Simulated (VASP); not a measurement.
A run of VASP 6.6.1:

Contents of INCAR:

```
SYSTEM = BIr
  PREC = Accurate
  ENCUT = 520
  EDIFF = 1E-7
  ISMEAR = -1
  SIGMA = 0.05
  LREAL = .FALSE.
  LASPH = .TRUE.
  NELM = 60
  ALGO = Normal
  ISIF = 2
  LWAVE = .FALSE.
  LCHARG = .TRUE.
  GGA = PS
  LELF = .TRUE.
  LVHAR = .TRUE.
  NBANDS = 13
```

KPOINTS

```
regular mesh
0
G
  10 10 10
  0 0 0
```

POSCAR

```
BIr
1.0
    3.0421080792      0.0000000000      0.0000000000
   -1.5210540396      2.6345428776      0.0000000000
    0.0000000000      0.0000000000      2.7029723100
Ir B
1 1
Direct
    0.6850460000      0.3440820000      0.0126620000
   -0.0096180000     -0.0033280000      0.5040900000
```

Potentials or basis: VASP PAW PBE potentials, release 64 (Ir, B).

Run with:

```console
$ cat potpaw_PBE.64/Ir/POTCAR potpaw_PBE.64/B/POTCAR > POTCAR
$ mpirun -np 1 vasp_std > vasp.out
```

Hardware: 1 thread of Intel(R) Xeon(R) Platinum 8375C CPU @ 2.90GHz (Ice Lake), with other jobs on the host.

Task: Estimate the wall time of this run.

Result: Wall time 79 s on 1 thread of Intel(R) Xeon(R) Platinum 8375C CPU @ 2.90GHz (Ice Lake), on a shared host, peak memory 0.26 GiB. Counts: scf iterations 13, k points 504.
